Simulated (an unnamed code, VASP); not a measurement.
**GaN in two plane-wave programs**

One calculation is typed for both programs; each brings its own data sets. How far apart do they land? The cell is taken from a series of runs on this material, whose earlier steps may have relaxed, scaled, displaced or heated it; both programs get it as it stands.

Calculated with the unnamed code; plane waves, with VASP 6.6.1 beside it; PBE.

## Step 1: Set-up

Symmetry: I-4m2, No. 119, tetragonal system. Conventional cell: a = 3.152 Å, b = 3.152 Å, c = 4.641 Å, α = 90.00°, β = 90.00°, γ = 90.00°. Nearest to N lie 4 Ga at 1.96 Å. Nearest to Ga lie 4 N at 1.96 Å. Farther neighbours and most contacts between anions are not listed.

## Step 2: unnamed code: zone-centre phonons, PBE

The unnamed code runs on its PAW soft_1 files.

Second derivatives magnify differences that forces hide, and they need a tight electronic threshold.

input.yaml reads:

```yaml
crystal:
  lattice:
    - [0.0, 2.2289258278, 2.3203816633]
    - [2.2289258278, 0.0, 2.3203816633]
    - [2.2289258278, 2.2289258278, 0.0]
  atoms:
    - { symbol: "N", position: [0.25, 0.25, 0.25] }
    - { symbol: Ga, position: [0.0, 0.0, 0.0] }
kpoints:
  mp_grid: { grid: [16, 16, 16] }
hamiltonian:
  xc: pbe
  pseudopotentials: { kind: paw, paw: { folder: soft_1 } }
scf:
  occupations: { method: fixed }
output:
  eigenvalues: true
phonons:
  method: dfpt
  dielectric: true
  rigid_motions: translations
```

Launch:

```bash
dft run input.yaml --threads 4 --pin off --max-ram 10240MiB --backend cpu --events-out ev --progress --plain --runs-dir out
```

Numbers of over 12 decimals in the logs are rounded to 6 here.

What it wrote:

```text
Engine: dft, aarch64-unknown-linux-gnu
Pseudopotentials: kind: paw
Pseudopotential: N, paw, valence charge 5, recommended cutoff 420 eV (normal), soft_1/N.paw
Pseudopotential: Ga, paw, valence charge 13, recommended cutoff 420 eV (normal), soft_1/Ga.paw
Functional definition: PBE
  parameter kappa = 0.804
  parameter beta = 0.066725
  exchange = pbe_x(kappa = kappa, mu = beta*pi^2/3)
  correlation = pbe_c(beta = beta)
Crystal: 2 atoms, lattice volume = 23.056 Å³
Basis set: ecut = 420 eV, 459 PW (Γ), exchange–correlation on 48×48×48 points (8 copies of the dense FFT grid, shifted against one another)
Bands: 13, of which v1, the nominal top of the filled ones, is band 9 counted from 1 (8 counted from 0)
Symmetry: 8 space group operations
k-points: 2052 of 4096 (irreducible under 1 space group operation, time reversal used)
Non-local potential: N, projectors of the file, l = 0: 2, l = 1: 2, l = 2: 1
Non-local potential: Ga, projectors of the file, l = 0: 2, l = 1: 2, l = 2: 3, l = 3: 1
PAW form: soft (Blöchl's): semilocal exchange-correlation on the pseudo side does not see the compensation charge
PAW one-centre angular grid: N, 110 points (default); XC on 64 Gauss nodes
PAW one-centre angular grid: Ga, 590 points (default); XC on 64 Gauss nodes
Initial density: superposition of atomic densities (chi_scale 0.1, normalization cell, long waves kept (reshape's long-wave potential 0.00 eV rms))
Initial wavefunctions: pseudopotential atomic-orbital guess
Functional: x = pbe(κ = 0.804, μ = 0.219515), c = pbe(β = 0.066725)
SCF iter   1: F=—  HF=-4168.565706 eV  |F-HF|=—  |Δ(HF+E_count)|=         —  Δρ=1.11e-1  dr2=2.48e0  ethr=3.10e-3  ⟨swp⟩=4.0  Hψ=117701  notcnv=0  defer=3286
preconditioner: auto → none  [insulator: Δε(μ)=2.442 eV  Ē_g=19.045 eV  n_scr=8 (ndim 8)  ℏωp=32.8 eV  f_vac=0.000  ε∞_Penn≈4.0]
SCF iter   2: F=—  HF=-4168.027622 eV  |F-HF|=—  |Δ(HF+E_count)|=   5.38e-1  Δρ=6.13e-2  dr2=5.37e-1  ethr=3.10e-3  ⟨swp⟩=2.1  Hψ=68276  notcnv=0  defer=579
SCF iter   3: F=—  HF=-4167.903049 eV  |F-HF|=—  |Δ(HF+E_count)|=   1.25e-1  Δρ=2.03e-2  dr2=4.68e-2  ethr=2.98e-3  ⟨swp⟩=2.0  Hψ=37460  notcnv=0  defer=4100
SCF iter   4: F=—  HF=-4167.900455 eV  |F-HF|=—  |Δ(HF+E_count)|=   2.59e-3  Δρ=7.90e-3  dr2=6.42e-3  ethr=2.60e-4  ⟨swp⟩=2.0  Hψ=53187  notcnv=0  defer=4103
SCF iter   5: F=—  HF=-4167.897677 eV  |F-HF|=—  |Δ(HF+E_count)|=   2.78e-3  Δρ=7.84e-4  dr2=6.36e-5  ethr=3.57e-5  ⟨swp⟩=2.0  Hψ=48444  notcnv=0  defer=4103
SCF iter   6: F=—  HF=-4167.897715 eV  |F-HF|=—  |Δ(HF+E_count)|=   3.74e-5  Δρ=2.33e-4  dr2=6.73e-6  ethr=3.53e-7  ⟨swp⟩=2.0  Hψ=48419  notcnv=0  defer=4101
SCF iter   7: F=—  HF=-4167.897714 eV  |F-HF|=—  |Δ(HF+E_count)|=   1.38e-7  Δρ=2.17e-5  dr2=5.17e-8  ethr=3.74e-8  ⟨swp⟩=2.6  Hψ=40698  notcnv=0
SCF iter   8: F=—  HF=-4167.897714 eV  |F-HF|=—  |Δ(HF+E_count)|=   3.73e-9  Δρ=9.23e-7  dr2=1.77e-10  ethr=2.87e-10  ⟨swp⟩=2.2  Hψ=40164  notcnv=0
SCF iter   9: F=-4167.897714 eV  HF=-4167.897714 eV  |F-HF|=9.09e-13  |Δ(HF+E_count)|=  2.82e-11  Δρ=5.94e-8  dr2=6.20e-13  ethr=1.00e-12  ⟨swp⟩=5.5  Hψ=119993  notcnv=0
SCF 1 converged in 9 iterations: F = -4167.897714 eV  dr2 = 6.20e-13
  greatest PAW one-centre occupation: 0.995 electrons in one spin orbital (limit 2), on the Ga atom at site 1 (counted from 0), in its partial waves of l = 2
NSCF: frozen V_eff on 3 k-points
DFPT response loops at Γ: preconditioner auto → none (the input reference at scf.mixing.eps_inf says where Resta's filter doesn't serve); β = 0.50; Broyden in place of MSR1
── the response to a field inside a basis, on 16×16×16 k-points: an SCF that follows is theirs, and a resumed run solves both again ──
Bands: 10, of which v1, the nominal top of the filled ones, is band 9 counted from 1 (8 counted from 0)
k-points: 1088 of 4096 (irreducible under 2 space group operations, time reversal used)
Initial density: handed on by an earlier stage of this run
Initial wavefunctions: pseudopotential atomic-orbital guess (no wavefunctions were taken with the density)
Eigensolver: Dense (1088 Hₖ)
SCF iter   1: F=—  HF=-4167.899159 eV  |F-HF|=—  |Δ(HF+E_count)|=         —  Δρ=4.27e-4  dr2=1.15e-5  ethr=1.00e-1
preconditioner: auto → none  [insulator: Δε(μ)=1.741 eV  Ē_g=15.191 eV  n_scr=8 (ndim 8)  ℏωp=32.8 eV  f_vac=0.001  ε∞_Penn≈5.7]
SCF iter   2: F=—  HF=-4167.899161 eV  |F-HF|=—  |Δ(HF+E_count)|=   2.43e-6  Δρ=2.85e-4  dr2=6.73e-6  ethr=6.38e-8
SCF iter   3: F=—  HF=-4167.899165 eV  |F-HF|=—  |Δ(HF+E_count)|=   3.29e-6  Δρ=9.62e-5  dr2=2.12e-6  ethr=3.74e-8
SCF iter   4: F=-4167.899163 eV  HF=-4167.899163 eV  |F-HF|=3.59e-8  |Δ(HF+E_count)|=   1.37e-6  Δρ=1.93e-5  dr2=6.15e-8  ethr=1.18e-8
SCF 1 converged in 4 iterations: F = -4167.899163 eV  dr2 = 6.15e-8
DFPT response loops at Γ: mixed as the last ones told, above
SCF converged after 9 iterations
Free energy (F): -4167.897714 eV
Harris-Foulkes:  -4167.897714 eV  (|F-HF|=9.09e-13)
Internal energy: -4167.897714 eV  (E = F + TS)
E sigma→0 (E₀):  -4167.897714 eV
Fermi energy:    9.594188 eV
--- Per-component energies (eV) ---
  E_band       = -7.591266
  E_kinetic    = 240.507815
  E_local      = -1419.598791  (includes V_loc(G=0)·N_el)
  E_nonlocal   = -54.767488
  E_hartree    = 896.494674
  E_xc         = -122.238538
  E_vxc        = -130.830641  (∫ρ·V_xc dr)
  E_paw        = -2124.467424  (= ΣΔE_a)
  E_vpaw       = -435.892255  (= ΣTr[D̂ρ^β])
  E_aug_tail   = 0.000741  (compensation charges beyond the density's cutoff)
  E_ewald      = -1583.828704
  E_smearing   = -0.000000  (= −TS)
  E_closure    = 0.000000  (closes the sum)
  Σ components = -4167.897714   (vs F -4167.897714, Δ=0.00e0)
--- Band table (eV; the first three rows and the last of 2052) ---
  k-point 0: bands = [... 5 lower, -3.6445, 9.3939, 9.5942, 9.5942, 11.1936, 19.7746, 19.7746, 19.8817]
  k-point 1: bands = [... 5 lower, -3.6455, 8.9865, 9.4296, 9.5555, 11.6274, 19.5578, 19.8512, 19.9326]
  k-point 2: bands = [... 5 lower, -3.6449, 7.9943, 9.2898, 9.4482, 12.3534, 19.0552, 20.0479, 20.0685]
  k-point 2051: bands = [... 5 lower, -2.3797, 2.5493, 8.4164, 8.7248, 14.0736, 18.2191, 19.6212, 20.1603]
--- Phonons (Γ-DFPT): 4 representative perturbations + reference, on 2052 of 4096 k-points (Σ response iterations 12) ---
  k mesh reduced under 1 symmetry operation, with k and −k counted as one. Each operation leaves every solved perturbation unchanged. A smaller set is not considered because the run solves the response to a homogeneous field
  ASR residual: 1.357e-5 → 0.000e0 eV/Å²; symmetrization residual: 1.289e-6 eV/Å²
  ASR residual per site (eV/Å²): 1.36e-5 9.82e-6
  Γ frequencies (cm⁻¹): 0.00 0.00 0.00 526.61 526.61 538.59
  ε∞ (high-frequency dielectric tensor):
        6.002727     0.000000     0.000000
        0.000000     6.002727     0.000000
        0.000000     0.000000     6.074073
  ε⁰ (static dielectric tensor: ions relaxed, cell fixed):
       10.641545    -0.000000     0.000000
       -0.000000    10.641545     0.000000
        0.000000     0.000000    10.780873
  ε⁰ − ε∞ (ionic part):
        4.638817    -0.000000     0.000000
       -0.000000     4.638817     0.000000
        0.000000     0.000000     4.706800
  softest optical mode at Γ: 526.61 cm⁻¹; the repairs (sum rule, projections) moved no ω² at Γ by more than (0.64 cm⁻¹)²
  Born effective charges Z* (e; rows j = field, columns β = displacement):
    site 0:
        -2.65151    0.00000   -0.00000
         0.00000   -2.65151   -0.00000
         0.00000   -0.00000   -2.73163
    site 1:
         2.65151   -0.00000    0.00000
         0.00000    2.65151    0.00000
        -0.00000    0.00000    2.73163
  Z* charge neutrality: 1.315e-3 e pre-enforcement
  solved inside a basis spanned on kpoints, on 16×16×16 k-points, its susceptibility summed on 20×20×20: ε∞ is read to err by 1.6e-2, Z* by 1.5e-2 e (field_mesh: kpoints solves on kpoints); Z* is corrected for what the basis lacks
  optical modes at Γ without the LO–TO term, one row a degenerate level:
      ω (cm⁻¹)  modes    IR ((D/Å)²/amu)
        526.61      2            27.8124
        538.59      1            14.7593
  optical modes at Γ + LO–TO along q̂ = [1.0000, 0.0000, 0.0000]:
      ω (cm⁻¹)  modes    IR ((D/Å)²/amu)
        526.61      1            13.9062
        538.59      1            14.7593
        701.16      1            13.9062
  optical modes at Γ + LO–TO along q̂ = [0.0000, 1.0000, 0.0000]:
      ω (cm⁻¹)  modes    IR ((D/Å)²/amu)
        526.61      1            13.9062
        538.59      1            14.7593
        701.16      1            13.9062
  optical modes at Γ + LO–TO along q̂ = [0.0000, 0.0000, 1.0000]:
      ω (cm⁻¹)  modes    IR ((D/Å)²/amu)
        526.61      2            27.8124
        717.54      1            14.7593
```

Run time: 2.2 min. Hardware: 4 threads of Arm Neoverse V2, shared host; peak memory 2.7 GiB.

The column dr2 measures how far the density is from self-consistency, as an energy; F and HF (Harris–Foulkes) agree once it is small.

(Continued in part 2 of 2.)

[Lines on the potential files, build, host, timing and source positions are cut from VASP's logs without a mark.]

[Logs are printed without paths, hosts, clocks, repeated set-up lines and the standing remarks that a program may print on its own settings, such as how far it seeks lower states.]

[Hosts, paths, dates, database ids (printed as entryN), source tags and the programs' standing remarks are cut or masked in the printed files.]

[VASP runs that did not converge can be left out without a line of their own.]
